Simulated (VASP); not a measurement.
# CsH (Pm-3m) in VASP: a series of runs, part 8 of 8

VASP 6.6.1. Earlier steps stand in the parts before.

### 106 G0W0 quasiparticle levels, PBE

The input, POSCAR:

```
CsH
1.0
    3.8184085400      0.0000000000      0.0000000000
    0.0000000000      3.8184085400      0.0000000000
    0.0000000000      0.0000000000      3.8184085400
Cs H
1 1
Direct
    0.0000000000      0.0000000000      0.0000000000
    0.5000000000      0.5000000000      0.5000000000
```

The input, INCAR.step1:

```
ALGO     = Fast           # electronic algorithm
EDIFF    = 1E-8           # SCF threshold, eV
ENCUT    = 500            # plane-wave cutoff, eV
GGA      = PE             # functional
ISMEAR   = 0              # smearing method
LASPH    = True           # aspherical terms in the spheres
LCHARG   = False          # write CHGCAR
LREAL    = False          # projectors in reciprocal space
LWAVE    = True           # write WAVECAR
NELM     = 80             # most SCF steps
PREC     = Accurate       # precision mode
SIGMA    = 0.01           # smearing width, eV
```

The input, INCAR.step2:

```
ALGO     = Exact          # electronic algorithm
EDIFF    = 1E-8           # SCF threshold, eV
ENCUT    = 500            # plane-wave cutoff, eV
GGA      = PE             # functional
ISMEAR   = 0              # smearing method
ISTART   = 1            
LASPH    = True           # aspherical terms in the spheres
LCHARG   = False          # write CHGCAR
LOPTICS  = True           # frequency-dependent dielectric function
LREAL    = False          # projectors in reciprocal space
LWAVE    = True           # write WAVECAR
NBANDS   = 237            # bands
NELM     = 1              # most SCF steps
PREC     = Accurate       # precision mode
SIGMA    = 0.01           # smearing width, eV
```

The input, INCAR.step3:

```
ALGO     = EVGW0          # electronic algorithm
EDIFF    = 1E-8           # SCF threshold, eV
ENCUT    = 500            # plane-wave cutoff, eV
ENCUTGW  = 150            # cutoff of the response function
GGA      = PE             # functional
ISMEAR   = 0              # smearing method
ISTART   = 1            
LASPH    = True           # aspherical terms in the spheres
LCHARG   = False          # write CHGCAR
LREAL    = False          # projectors in reciprocal space
LWAVE    = False          # write WAVECAR
NBANDS   = 237            # bands
NBANDSGW = 13           
NELMGW   = 1            
NOMEGA   = 64             # frequency points
PREC     = Accurate       # precision mode
PRECFOCK = Fast         
SIGMA    = 0.01           # smearing width, eV
```

The input, KPOINTS:

```
k-points
0
Gamma
  3 3 3
```

Potentials or basis: VASP PAW PBE potentials, release 64 (Cs_sv_GW, H_GW).

Command:

```console
$ cat potpaw_PBE.64/Cs_sv_GW/POTCAR potpaw_PBE.64/H_GW/POTCAR > POTCAR
$ cp INCAR.step1 INCAR
$ mpirun -np 1 vasp_std > vasp.out
$ cp INCAR.step2 INCAR
$ mpirun -np 1 vasp_std > vasp.out
$ cp INCAR.step3 INCAR
$ mpirun -np 1 vasp_std > vasp.out
```

OUTCAR:

```text
EDIFF = 1E-8
   ENCUT = 500
   ENCUTGW = 150
   GGA = PE
   ISMEAR = 0
   ISTART = 1
   LASPH = True
   LREAL = False
   NELMGW = 1
   PREC = Accurate
   PRECFOCK = Fast

 ion  position               nearest neighbor table
   1  0.000  0.000  0.000-
   2  0.500  0.500  0.500-

  LATTYP: Found a simple cubic cell.
 ALAT       =     3.8184085400

  Lattice vectors:

 A1 = (   3.8184085400,   0.0000000000,   0.0000000000)
 A2 = (   0.0000000000,   3.8184085400,   0.0000000000)
 A3 = (   0.0000000000,   0.0000000000,   3.8184085400)

Analysis of symmetry for initial positions (statically):
=====================================================================
 Subroutine PRICEL returns:
 Original cell was already a primitive cell.

 Routine SETGRP: Setting up the symmetry group for a
 simple cubic supercell.

 Subroutine GETGRP returns: Found 48 space group operations
 (whereof 48 operations were pure point group operations)
 out of a pool of 48 trial point group operations.

The static configuration has the point symmetry O_h .

Analysis of symmetry for dynamics (positions and initial velocities):
=====================================================================
 Subroutine PRICEL returns:
 Original cell was already a primitive cell.

 Routine SETGRP: Setting up the symmetry group for a
 simple cubic supercell.

 Subroutine GETGRP returns: Found 48 space group operations
 (whereof 48 operations were pure point group operations)
 out of a pool of 48 trial point group operations.

The dynamic configuration has the point symmetry O_h .

 Subroutine INISYM returns: Found 48 space group operations
 (whereof 48 operations are pure point group operations),
 and found     1 'primitive' translations

----------------------------------------------------------------------------------------

                                     Primitive cell

  volume of cell :      55.6733

  direct lattice vectors                    reciprocal lattice vectors
     3.818408540  0.000000000  0.000000000     0.261889211  0.000000000  0.000000000
     0.000000000  3.818408540  0.000000000     0.000000000  0.261889211  0.000000000
     0.000000000  0.000000000  3.818408540     0.000000000  0.000000000  0.261889211

  length of vectors
     3.818408540  3.818408540  3.818408540     0.261889211  0.261889211  0.261889211

  position of ions in fractional coordinates (direct lattice)
     0.000000000  0.000000000  0.000000000
     0.500000000  0.500000000  0.500000000

  ion indices of the primitive-cell ions
   primitive index   ion index
                 1           1
                 2           2

----------------------------------------------------------------------------------------

 KPOINTS: k-points

Automatic generation of k-mesh.
 Grid dimensions read from file:
 generate k-points for:    3    3    3

 Generating k-lattice:

  Cartesian coordinates                     Fractional coordinates (reciprocal lattice)
     0.087296404  0.000000000  0.000000000     0.333333333  0.000000000  0.000000000
     0.000000000  0.087296404  0.000000000     0.000000000  0.333333333  0.000000000
     0.000000000  0.000000000  0.087296404     0.000000000  0.000000000  0.333333333

  Length of vectors
     0.087296404  0.087296404  0.087296404

  Shift w.r.t. Gamma in fractional coordinates (k-lattice)
     0.000000000  0.000000000  0.000000000

 Subroutine IBZKPT returns following result:
 ===========================================

 Found      4 irreducible k-points:

 Following reciprocal coordinates:
            Coordinates               Weight
  0.000000  0.000000  0.000000      1.000000
  0.333333  0.000000  0.000000      6.000000
  0.333333  0.333333  0.000000     12.000000
  0.333333  0.333333  0.333333      8.000000
   k-points           NKPTS =      4   k-points in BZ     NKDIM =     27   number of bands    NBANDS=    237
   number of dos      NEDOS =    301   number of ions     NIONS =      2
   total plane-waves  NPLWV =  21952
   dimension x,y,z NGX =    28 NGY =   28 NGZ =   28
   dimension x,y,z NGXF=    56 NGYF=   56 NGZF=   56
   ions per type =               1   1
   NGX,Y,Z   is equivalent  to a cutoff of  12.19, 12.19, 12.19 a.u.
   NGXF,Y,Z  is equivalent  to a cutoff of  24.38, 24.38, 24.38 a.u.
 SYSTEM =  unknown system
   PREC   = accura    normal or accurate (medium, high low for compatibility)
   ISTART =      1    job   : 0-new  1-cont  2-samecut
   ICHARG =      0    charge: 1-file 2-atom 10-const
   ISPIN  =      1    spin polarized calculation?
   LNONCOLLINEAR =      F non collinear calculations
   LSORBIT =      F    spin-orbit coupling
   LASPH  =      T    aspherical Exc in radial PAW
   ENCUT  =  500.0 eV  36.75 Ry    6.06 a.u.   6.96  6.96  6.96*2*pi/ulx,y,z
   NELM   =     60;   NELMIN=  2; NELMDL=  0     # of ELM steps
   EDIFF  = 0.1E-07   stopping-criterion for ELM
   LREAL  =      F    real-space projection
   EDIFFG = 0.1E-06   stopping-criterion for IOM
   NSW    =      0    number of steps for IOM
   IBRION =     -1    ionic relax: 0-MD 1-quasi-New 2-CG
   NFREE  =      0    steps in history (QN), initial steepest desc. (CG)
   ISIF   =      0    stress and relaxation
   ISYM   =      3    0-nonsym 1-usesym 2-fastsym
   POTIM  = 0.5000    time-step for ionic-motion
   TEBEG  =    0.0;   TEEND  =   0.0 temperature during run
   PSTRESS=    0.0 pullay stress
   NELECT =      10.0000    total number of electrons
   NUPDOWN=      -1.0000    fix difference up-down
   EMIN   =  10.00;   EMAX   =-10.00  energy-range for DOS
   EFERMI =   0.00;   METHOD = LEGACY
   ISMEAR =     0;   SIGMA  =   0.01  broadening in eV -4-tet -1-fermi 0-gaus
   EFERMI_NEDOS =   21; number of points for ismear=-14 and -15
   IALGO  =     38    algorithm
   IMIX   =      4    mixing-type and parameters
     AMIX     =   0.40;   BMIX     =  1.00
     AMIX_MAG =   1.60;   BMIX_MAG =  1.00
  volume/ion in A,a.u.               =      27.84       187.85
  Fermi-wavevector in a.u.,A,eV,Ry     =   0.923689  1.745519 11.608509  0.853201
  Thomas-Fermi vector in A             =   2.049353
   LORBIT       =      0    0 simple, 1 ext, 2 COOP (PROOUT), +10 PAW based schemes
   GGA     = PE    functional components
   LHFCALC =     T    Hartree Fock is set to
   PRECFOCK=fast      Normal, Fast or Accurate (Low or Medium for compatibility)
   ENCUT4O =  -1.0   cutoff for four orbital integrals eV
   NKREDX  =     1    reduce k-point grid by
   NKREDY  =     1    reduce k-point grid by
   NKREDZ  =     1    reduce k-point grid by
   AEXX    =    1.0000 exact exchange contribution
   HFSCREEN=    0.0000 screening length (either q_TF or 0.3 A-1)
   HFSCREENC=   0.0000 screening length for correlation (either q_TF or 0.3 A-1)
   ENCUTFOCK=  -1.0 apply spherical cutoff to Coloumb kernel
   IVDW    =     0    specifies the selected vdW correction
   LEPSILON=     F    determine dielectric tensor
   LRPA    =     F    only Hartree local field effects (RPA)
   LRPAFORCE           =     F    calculate RPA forces
   ENCUTGW             = 150.0    cutoff for response function in eV
   ENCUTGWSOFT         = 120.0    soft cutoff for Coulomb kernel in GW response function in eV
   ENCUTLF             =  -1.0    cutoff for local field effects
   NELMGW              =     1    number of iterations in solving QP/BSE equation
   NELMHF              =     1    number of iterations in the inner HF iteration
   NKREDLFX            =     1    NKREDLFY  =   1   NKREDLFZ  =   1
 non-spin polarized calculation
 Gauss-broadening in eV      SIGMA  =   0.01
  energy-cutoff  :      500.00
  volume of cell :       55.67
 maximum number of plane-waves:      1426
 NGX is ok and might be reduce to    28
  NGX = 16; NGY = 16; NGZ = 16
   NGX = 13   NGY = 13   NGZ = 13
 maximum number of plane-waves:       251

 QP shifts <psi_nk| G(iteration)W_0 |psi_nk>: iteration 1
 for sc-GW calculations column KS-energies equals QP-energies in previous step
 and V_xc(KS)=  KS-energies - (<T + V_ion + V_H > + <T+V_H+V_ion>^1  + <V_x>^1)

 k-point   1 :       0.0000    0.0000    0.0000
  band No.  KS-energies  QP-energies   sigma(KS)   V_xc(KS)     V^pw_x(r,r')   Z            occupation Imag(sigma)

      1     -19.9743     -20.9522     -15.6862     -14.1892     -22.7406       0.6533       2.0000       1.2031
      2      -6.0583      -7.8686     -15.5938     -13.2387     -17.6401       0.7687       2.0000       0.0646
      3      -6.0583      -7.8686     -15.5938     -13.2387     -17.6401       0.7687       2.0000       0.0646
      4      -6.0583      -7.8686     -15.5938     -13.2387     -17.6401       0.7687       2.0000       0.0646
      5      -0.1484      -1.4456     -10.6077      -8.7934     -12.6507       0.7149       2.0000       0.1308
      6       5.1970       5.8914      -7.2225      -8.0991      -3.5907       0.7922       0.0000      -0.0983
      7       5.1970       5.8914      -7.2225      -8.0991      -3.5907       0.7922       0.0000      -0.0983
      8       8.9777       9.6021      -8.9700      -9.8157      -4.7218       0.7382       0.0000      -0.2328
      9      11.2746      12.4129      -8.9322     -10.4269      -4.5243       0.7616       0.0000      -0.2149
     10      11.2746      12.4129      -8.9322     -10.4269      -4.5243       0.7616       0.0000      -0.2149
     11      11.2746      12.4129      -8.9322     -10.4269      -4.5243       0.7616       0.0000      -0.2149
     12      11.6912      12.6175      -6.9544      -8.1547      -2.5513       0.7717       0.0000      -0.2516
     13      11.6912      12.6175      -6.9544      -8.1547      -2.5513       0.7717       0.0000      -0.2516
[... 38 lines left out ...]
      1     -19.6394     -20.7163     -15.9708     -14.4570     -22.8422       0.7114       2.0000       1.1565
      2      -6.9068      -8.7674     -15.0135     -12.5578     -17.2367       0.7577       2.0000       0.1032
      3      -6.8360      -8.7069     -15.1212     -12.6683     -17.3035       0.7627       2.0000       0.0844
      4      -6.8360      -8.7069     -15.1212     -12.6683     -17.3035       0.7627       2.0000       0.0844
      5       1.1883      -0.1097     -11.3819      -9.6049     -13.0114       0.7304       2.0000       0.0789
      6       5.5545       6.1397      -6.9101      -7.6432      -3.4597       0.7984       0.0000      -0.0897
      7       5.5545       6.1397      -6.9101      -7.6432      -3.4597       0.7984       0.0000      -0.0897
      8       7.2946       7.9310      -7.8633      -8.6859      -4.1786       0.7736       0.0000      -0.1124
      9       9.6021      10.5651      -8.2606      -9.4946      -3.9879       0.7803       0.0000      -0.2101
     10       9.6021      10.5651      -8.2606      -9.4946      -3.9879       0.7803       0.0000      -0.2101
     11       9.7769      10.5134      -7.5253      -8.4711      -3.2668       0.7787       0.0000      -0.2274
     12      14.0664      16.0170      -7.9145     -10.4044      -2.7421       0.7834       0.0000      -0.3870
     13      15.0928      17.1357      -7.9684     -10.5753      -2.8533       0.7836       0.0000      -0.4774
```

It took 46 s on 1 thread of Intel Xeon 6975P-C (Granite Rapids), shared host; peak memory 0.42 GiB.

What came out:

```yaml
Band_gap_on_the_k_mesh_mean-field_level: 3.98 eV, indirect (least direct gap 4.12 eV)
Quasiparticle_gap: 5.82 eV
Least_direct_quasiparticle_gap: 5.95 eV
```

Caveat: the k mesh is coarse (spacing up to 0.55 Å⁻¹), so the values aren't converged; bands, screening cutoff and mesh are small and nothing is extrapolated, so the quasiparticle values aren't converged; spin-orbit coupling is left out, which moves the levels of the heavy elements; an odd mesh through Γ misses points on the zone boundary, where band edges often lie.
